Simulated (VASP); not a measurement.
# VCo (Pm-3m) in VASP: single point with r2SCAN

Aim: the single point of VCo with r2SCAN.

Everything below comes from runs of VASP 6.6.1. Logs are shortened: lines on timing, memory, paths and dates and some standing lists are left out, and cuts for length are marked.

### Step 1. The cell of the first run

Symmetry: Pm-3m, No. 221, cubic system. The conventional cell has a = 2.890 Å, b = 2.890 Å, c = 2.890 Å, α = 90.00°, β = 90.00°, γ = 90.00°. Within 3.3 Å of V (site symmetry m-3m) lie 8 Co at 2.50 Å and 6 V at 2.89 Å. Co (site symmetry m-3m) has 8 V at 2.50 Å and 6 Co at 2.89 Å within 3.3 Å.

### Step 2. Single point, r2SCAN, collinear spin, ferrimagnetic start

File POSCAR:

```
VCo
1.0
    2.8904277300      0.0000000000      0.0000000000
    0.0000000000      2.8904277300      0.0000000000
    0.0000000000      0.0000000000      2.8904277300
V Co
1 1
Direct
    0.0000000000      0.0000000000      0.0000000000
    0.5000000000      0.5000000000      0.5000000000
```

File INCAR.step1:

```
ALGO = Normal
EDIFF = 1E-5
ENCUT = 660
GGA = PE
GGA_COMPAT = False
ISMEAR = 0
ISPIN = 2
LASPH = True
LCHARG = False
LMAXMIX = 4
LREAL = False
LWAVE = True
MAGMOM = 1.5 -2.5
NBANDS = 26
NELM = 200
PREC = Accurate
SIGMA = 0.15
```

File INCAR.step2:

```
ALGO = Normal
EDIFF = 1E-6
ENCUT = 660
GGA_COMPAT = False
ISIF = 2
ISMEAR = 0
ISPIN = 2
ISTART = 1
LASPH = True
LCHARG = True
LELF = True
LMAXMIX = 4
LMIXTAU = True
LORBIT = 11
LREAL = False
LVHAR = True
LWAVE = False
MAGMOM = 1.5 -2.5
METAGGA = R2SCAN
NBANDS = 26
NELM = 200
PREC = Accurate
SIGMA = 0.15
```

File KPOINTS:

```
Automatic mesh
0
Gamma
  6 6 6
  0.5 0.5 0.5
```

Potentials or basis: VASP PAW PBE potentials, release 64 (V_sv, Co_sv).

Run with:

```sh
$ cat potpaw_PBE.64/V_sv/POTCAR potpaw_PBE.64/Co_sv/POTCAR > POTCAR
$ cp INCAR.step1 INCAR
$ mpirun -np 1 vasp_std > vasp.out
$ cp INCAR.step2 INCAR
$ mpirun -np 1 vasp_std > vasp.out
```

OUTCAR:

```text
EDIFF = 1E-6
   ENCUT = 660
   ISIF = 2
   ISMEAR = 0
   ISPIN = 2
   ISTART = 1
   LASPH = True
   LORBIT = 11
   LREAL = False
   METAGGA = R2SCAN
   NELM = 200
   PREC = Accurate

 ion  position               nearest neighbor table
   1  0.000  0.000  0.000-   2 2.50   2 2.50   2 2.50   2 2.50   2 2.50   2 2.50   2 2.50   2 2.50

   2  0.500  0.500  0.500-   1 2.50   1 2.50   1 2.50   1 2.50   1 2.50   1 2.50   1 2.50   1 2.50

  LATTYP: Found a simple cubic cell.
 ALAT       =     2.8904277300

  Lattice vectors:

 A1 = (   2.8904277300,   0.0000000000,   0.0000000000)
 A2 = (   0.0000000000,   2.8904277300,   0.0000000000)
 A3 = (   0.0000000000,   0.0000000000,   2.8904277300)

Analysis of symmetry for initial positions (statically):
=====================================================================
 Subroutine PRICEL returns:
 Original cell was already a primitive cell.

 Routine SETGRP: Setting up the symmetry group for a
 simple cubic supercell.

 Subroutine GETGRP returns: Found 48 space group operations
 (whereof 48 operations were pure point group operations)
 out of a pool of 48 trial point group operations.

The static configuration has the point symmetry O_h .

Analysis of symmetry for dynamics (positions and initial velocities):
=====================================================================
 Subroutine PRICEL returns:
 Original cell was already a primitive cell.

 Routine SETGRP: Setting up the symmetry group for a
 simple cubic supercell.

 Subroutine GETGRP returns: Found 48 space group operations
 (whereof 48 operations were pure point group operations)
 out of a pool of 48 trial point group operations.

The dynamic configuration has the point symmetry O_h .

Analysis of structural, dynamic, and magnetic symmetry:
=====================================================================
 Subroutine PRICEL returns:
 Original cell was already a primitive cell.

 Routine SETGRP: Setting up the symmetry group for a
 simple cubic supercell.

 Subroutine GETGRP returns: Found 48 space group operations
 (whereof 48 operations were pure point group operations)
 out of a pool of 48 trial point group operations.

The overall configuration has the point symmetry O_h .

 Subroutine INISYM returns: Found 48 space group operations
 (whereof 48 operations are pure point group operations),
 and found     1 'primitive' translations

----------------------------------------------------------------------------------------

                                     Primitive cell
[... 99 lines left out ...]
  Thomas-Fermi vector in A             =   2.828767
   LORBIT       =     11    0 simple, 1 ext, 2 COOP (PROOUT), +10 PAW based schemes
   METAGGA = R2SCAN    functional components
   LHFCALC =     F    Hartree Fock is set to
   AEXX    =    0.0000 exact exchange contribution
   IVDW    =     0    specifies the selected vdW correction
   LEPSILON=     F    determine dielectric tensor
   LRPA    =     F    only Hartree local field effects (RPA)
 spin polarized calculation
 Gauss-broadening in eV      SIGMA  =   0.15
  energy-cutoff  :      660.00
  volume of cell :       24.15
 maximum number of plane-waves:       940
 NGX is ok and might be reduce to    24
   NGX = 13   NGY = 13   NGZ = 13

 number of electron      30.0000022 magnetization      -1.9277902

 Free energy of the ion-electron system (eV)
  ---------------------------------------------------
  ext. energy  EPLUGINS =         0.00000000
  ---------------------------------------------------
  free energy    TOTEN  =       -27.74835259 eV

  energy without entropy =      -27.73780838  energy(sigma->0) =      -27.74308048

 E-fermi :  11.1191     XC(G=0): -14.6258

 val. band max:       11.0866544802   @ k =   0.4167   0.4167   0.0833
 cond. band min:      11.1677573818   @ k =   0.4167   0.0833   0.0833
 fundamental gap:      0.0811029016
 Fermi energy:        11.1191139963

 spin component 1

 k-point     1 :       0.0833    0.0833    0.0833
  band No.  band energies     occupation
      1     -86.3317      1.00000
      2     -55.5185      1.00000
      3     -48.2344      1.00000
      4     -48.2342      1.00000
      5     -48.2332      1.00000
      6     -28.1197      1.00000
[... 279 lines left out ...]
     25      23.8609      0.00000
     26      27.6004      0.00000
 Fermi energy:        11.1191139963

 spin component 2

 k-point     1 :       0.0833    0.0833    0.0833
  band No.  band energies     occupation
      1     -88.9152      1.00000
      2     -56.1601      1.00000
      3     -50.7558      1.00000
      4     -50.7558      1.00000
      5     -50.7547      1.00000
      6     -28.7628      1.00000
[... 279 lines left out ...]
     25      23.5614      0.00000
     26      27.3015      0.00000

------------------------ aborting loop because EDIFF is reached ----------------------------------------

  FORCE on cell =-STRESS in cart. coord.  units (eV):
  Direction    XX          YY          ZZ          XY          YZ          ZX
  --------------------------------------------------------------------------------------
  -------------------------------------------------------------------------------------
  Total       -0.1623703     -0.1623703     -0.1623703      0.0000000     -0.0000000      0.0000000
  in kB      -10.7728522    -10.7728522    -10.7728522      0.0000000     -0.0000000      0.0000000
  external PRESSURE =     -10.7728522 kB  Pullay stress =       0.0000000 kB

 VOLUME and BASIS-vectors are now :
 -----------------------------------------------------------------------------
  energy-cutoff  :      660.00
  volume of cell :       24.15
      direct lattice vectors                 reciprocal lattice vectors
     2.890427730  0.000000000  0.000000000     0.345969557  0.000000000  0.000000000
     0.000000000  2.890427730  0.000000000     0.000000000  0.345969557  0.000000000
     0.000000000  0.000000000  2.890427730     0.000000000  0.000000000  0.345969557

 POSITION                                       TOTAL-FORCE (eV/Angst)
 -----------------------------------------------------------------------------------
      0.00000      0.00000      0.00000         0.000000      0.000000      0.000000
      1.44521      1.44521      1.44521         0.000000      0.000000      0.000000
 -----------------------------------------------------------------------------------
    total drift:                                0.000000      0.000000     -0.000000

  FREE ENERGIE OF THE ION-ELECTRON SYSTEM (eV)
  ---------------------------------------------------
  free  energy   TOTEN  =       -27.7483525885 eV

  energy  without entropy=      -27.7378083766  energy(sigma->0) =      -27.74308048

 total charge

# of ion       s       p       d       tot
------------------------------------------
    1        2.312   6.269   2.945  11.526
    2        2.280   6.139   6.687  15.107
--------------------------------------------------
tot          4.592  12.409   9.632  26.632

 magnetization (x)

# of ion       s       p       d       tot
------------------------------------------
    1        0.005   0.023  -0.480  -0.452
    2       -0.016   0.009  -1.552  -1.559
--------------------------------------------------
tot         -0.011   0.032  -2.033  -2.011
```

Run time: 26 s. Hardware: 1 thread of Intel Xeon 6975P-C (Granite Rapids), shared host; peak memory 0.16 GiB.

Results:

```
Free energy                                           : -27.7484 eV
Pressure                                              : -1.1 GPa
Net moment                                            : -1.93 μB per cell
Site moments                                          : V -0.45; Co -1.56 μB
Valence electrons inside the program's atomic spheres : V 11.53; Co 15.11
```

Caveat: the k points lie up to 0.36 Å⁻¹ apart; the PAW data sets were made with another functional, which shifts forces and pressure a little.
